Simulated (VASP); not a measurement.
# CuF2 (P4/mmm) in VASP: notebook, part 2 of 2

VASP 6.6.1. Earlier steps stand in the parts before.

### Step 3. Single point, PBEsol

This run uses another cell than the first one, of 17.56 Å³/atom.

Input file INCAR:

```
PREC = Accurate
ENCUT = 600
EDIFF = 1E-6
ISMEAR = -1
SIGMA = 0.1
LREAL = False
LASPH = True
NELM = 120
ALGO = Normal
ISIF = 2
LWAVE = False
LCHARG = False
GGA = PS
NBANDS = 20
GGA_COMPAT = False
```

Input file KPOINTS:

```
regular mesh
0
Gamma
  6 6 7
```

Input file POSCAR:

```
CuF2
1.0
    3.7963082861      0.0000000000      0.0000000000
    0.0000000000      3.7963082861      0.0000000000
    0.0000000000      0.0000000000      3.6547699174
Cu F
1 2
Direct
    0.0000000000      0.0000000000      0.0000000000
    0.5000000000      0.0000000000      0.0000000000
    0.0000000000      0.5000000000      0.0000000000
```

Potentials or basis: VASP PAW PBE potentials, release 64 (Cu, F).

Command:

```sh
> cat potpaw_PBE.64/Cu/POTCAR potpaw_PBE.64/F/POTCAR > POTCAR
> mpirun -np 1 vasp_std > vasp.out
```

It took 46 s on 1 thread of Intel Xeon 8481C, shared host; peak memory 0.19 GiB.

Results (log left out):

| Quantity | Value |
| --- | --- |
| Free energy | -12.1939 eV |
| Pressure | -5.0 GPa |
| Band gap on the k mesh | zero (an odd number of electrons rules out a gap without spin polarisation) |

Stress tensor (GPa, compression positive):
```
-7.40  0.00  0.00
 0.00 -7.40  0.00
 0.00  0.00 -0.23
```

Levels at points of the mesh, in eV from the Fermi level:
| k point | band 8 | band 9 | band 10 | band 11 | band 12 | band 13 | band 14 | band 15 | band 16 | band 17 |
| --- | --- | --- | --- | --- | --- | --- | --- | --- | --- | --- |
| (0.00, 0.00, 0.00) | -2.10 | -1.89 | -1.55 | -1.50 | -1.49 | -1.49 | 3.21 | 10.83 | 12.90 | 14.03 |
| (0.50, 0.00, 0.00) | -2.58 | -1.51 | -1.48 | -0.70 | -0.48 | -0.41 | 5.94 | 8.12 | 12.29 | 14.39 |
| (0.50, 0.50, 0.00) | -1.42 | -1.33 | -0.59 | -0.48 | -0.48 | 1.55 | 7.76 | 9.50 | 9.50 | 11.40 |

Caveat: the stress differs along the axes, from -7 to -0 GPa; the PAW data sets were made with another functional, which shifts forces and pressure a little; an odd number of electrons without spin polarisation forces a metal; a magnetic or distorted state may lie lower.

### Step 4. Single point, PBEsol

This run uses another cell than the first one, of 17.05 Å³/atom.

Input file INCAR:

```
SYSTEM = CuF2
ALGO     = Normal         ! electronic algorithm
EDIFF    = 1E-6           ! SCF threshold, eV
ENCUT    = 600            ! plane-wave cutoff, eV
GGA      = PS             ! functional
GGA_COMPAT= .False.      
ISIF     = 2              ! what is computed and relaxed
ISMEAR   = -1             ! smearing method
LASPH    = .True.         ! aspherical terms in the spheres
LCHARG   = .False.        ! write CHGCAR
LREAL    = .False.        ! projectors in reciprocal space
LWAVE    = .False.        ! write WAVECAR
NBANDS   = 20             ! bands
NELM     = 120            ! most SCF steps
PREC     = Accurate       ! precision mode
SIGMA    = 0.1            ! smearing width, eV
```

Input file KPOINTS:

```
k-points
0
Gamma
  6 6 7
  0 0 0
```

Input file POSCAR:

```
CuF2
1.0
    3.7594485964      0.0000000000      0.0000000000
    0.0000000000      3.7594485964      0.0000000000
    0.0000000000      0.0000000000      3.6192844734
Cu F
1 2
Direct
    0.0000000000      0.0000000000      0.0000000000
    0.5000000000      0.0000000000      0.0000000000
    0.0000000000      0.5000000000      0.0000000000
```

Potentials or basis: VASP PAW PBE potentials, release 64 (Cu, F).

Command:

```sh
> cat potpaw_PBE.64/Cu/POTCAR potpaw_PBE.64/F/POTCAR > POTCAR
> mpirun -np 1 vasp_std > vasp.out
```

OUTCAR:

```text
SYSTEM = CuF2
   EDIFF = 1E-6
   ENCUT = 600
   GGA = PS
   ISIF = 2
   ISMEAR = -1
   LASPH = .True.
   LREAL = .False.
   NELM = 120
   PREC = Accurate

 ion  position               nearest neighbor table
   1  0.000  0.000  0.000-   2 1.88   3 1.88   3 1.88   2 1.88
   2  0.500  0.000  0.000-   1 1.88   1 1.88
   3  0.000  0.500  0.000-   1 1.88   1 1.88

  LATTYP: Found a simple tetragonal cell.
 ALAT       =     3.7594485964
 C/A-ratio  =     0.9627168401

  Lattice vectors:

 A1 = (   3.7594485964,   0.0000000000,   0.0000000000)
 A2 = (   0.0000000000,   3.7594485964,   0.0000000000)
 A3 = (   0.0000000000,   0.0000000000,   3.6192844734)

Analysis of symmetry for initial positions (statically):
=====================================================================
 Subroutine PRICEL returns:
 Original cell was already a primitive cell.

 Routine SETGRP: Setting up the symmetry group for a
 simple tetragonal supercell.

 Subroutine GETGRP returns: Found 16 space group operations
 (whereof 16 operations were pure point group operations)
 out of a pool of 16 trial point group operations.

The static configuration has the point symmetry D_4h.
[... 156 lines left out ...]
  ext. energy  EPLUGINS =         0.00000000
  ---------------------------------------------------
  free energy    TOTEN  =       -12.23069481 eV

  energy without entropy =      -12.18818296  energy(sigma->0) =      -12.20943888

 E-fermi :  -1.6450     XC(G=0):  -8.1140

 val. band max:       -1.7873411799   @ k =   0.5000   0.0000   0.4286
 cond. band min:      -1.6309942692   @ k =   0.3333   0.1667   0.0000
 fundamental gap:      0.1563469107
 Fermi energy:        -1.6450127528

 k-point     1 :       0.0000    0.0000    0.0000
  band No.  band energies     occupation
      1     -23.9066      2.00000
      2     -23.2141      2.00000
      3      -6.5969      2.00000
      4      -6.5969      2.00000
      5      -4.8218      2.00000
      6      -3.9859      2.00000
[... 541 lines left out ...]
     19      15.1554      0.00000
     20      15.5616      0.00000

 [... further k-points ...]
[... 5 lines left out ...]
  --------------------------------------------------------------------------------------
  -------------------------------------------------------------------------------------
  Total       -1.5571520     -1.5571520     -0.0907030      0.0000000      0.0000000      0.0000000
  in kB      -48.7720006    -48.7720006     -2.8409333      0.0000000      0.0000000      0.0000000
  external PRESSURE =     -33.4616448 kB  Pullay stress =       0.0000000 kB

 VOLUME and BASIS-vectors are now :
 -----------------------------------------------------------------------------
  energy-cutoff  :      600.00
  volume of cell :       51.15
      direct lattice vectors                 reciprocal lattice vectors
     3.759448596  0.000000000  0.000000000     0.265996455  0.000000000  0.000000000
     0.000000000  3.759448596  0.000000000     0.000000000  0.265996455  0.000000000
     0.000000000  0.000000000  3.619284473     0.000000000  0.000000000  0.276297707

 POSITION                                       TOTAL-FORCE (eV/Angst)
 -----------------------------------------------------------------------------------
      0.00000      0.00000      0.00000         0.000000      0.000000      0.000000
      1.87972      0.00000      0.00000         0.000000      0.000000      0.000000
      0.00000      1.87972      0.00000         0.000000      0.000000      0.000000
 -----------------------------------------------------------------------------------
    total drift:                                0.000000      0.000000      0.000000

  FREE ENERGIE OF THE ION-ELECTRON SYSTEM (eV)
  ---------------------------------------------------
  free  energy   TOTEN  =       -12.2306948077 eV

  energy  without entropy=      -12.1881829606  energy(sigma->0) =      -12.20943888
```

stdout:

```text
POSCAR found type information on POSCAR CuF
 POSCAR found :  2 types and       3 ions
 scaLAPACK will be used
 -----------------------------------------------------------------------------
|                                                                             |
|                                                                             |
|     You enforced a specific xc type in the INCAR file but a different       |
|     I HOPE YOU KNOW WHAT YOU ARE DOING!                                     |
|                                                                             |
 -----------------------------------------------------------------------------

 LDA part: xc-table for (Slater+PW92), standard interpolation
 POSCAR, INCAR and KPOINTS ok, starting setup
 FFT: planning ... GRIDC
 FFT: planning ... GRID_SOFT
 FFT: planning ... GRID
 WAVECAR not read
 entering main loop
```

It took 33 s on 1 thread of Intel Xeon 8481C, shared host; peak memory 0.19 GiB.

Results:

```
Free energy            : -12.2307 eV
Pressure               : -3.3 GPa
Band gap on the k mesh : zero (an odd number of electrons rules out a gap without spin polarisation)
```

Caveat: the cell stands under tension; the PAW data sets were made with another functional, which shifts forces and pressure a little; an odd number of electrons without spin polarisation forces a metal; a magnetic or distorted state may lie lower.

### Step 5. Summary

| cell | gap on the mesh (eV) | pressure (GPa) |
| --- | --- | --- |
| a = 3.683, b = 3.683, c = 3.546 Å, 3 atoms | none | 1.1 |
| a = 3.796, b = 3.796, c = 3.655 Å, 3 atoms | none | -5.0 |
| a = 3.759, b = 3.759, c = 3.619 Å, 3 atoms | none | -3.3 |

Alike in all rows: task single point; level PBEsol; potentials or basis VASP PAW PBE potentials, release 64 (Cu, F); no spin polarisation; k mesh 6 × 6 × 7; cutoff (eV) 600; smearing fermi-dirac 0.1 eV.

Caveats: the PAW data sets were made with another functional, which shifts forces and pressure a little; an odd number of electrons without spin polarisation forces a metal; a magnetic or distorted state may lie lower; the stress differs along the axes, from -7 to -0 GPa (at least some runs); the cell stands under tension (at least some runs).

Total energies depend on the potentials used, so only differences within one code and one set of settings carry meaning.

The gap in the log of VASP goes by the Fermi energy; the results here count the filled bands.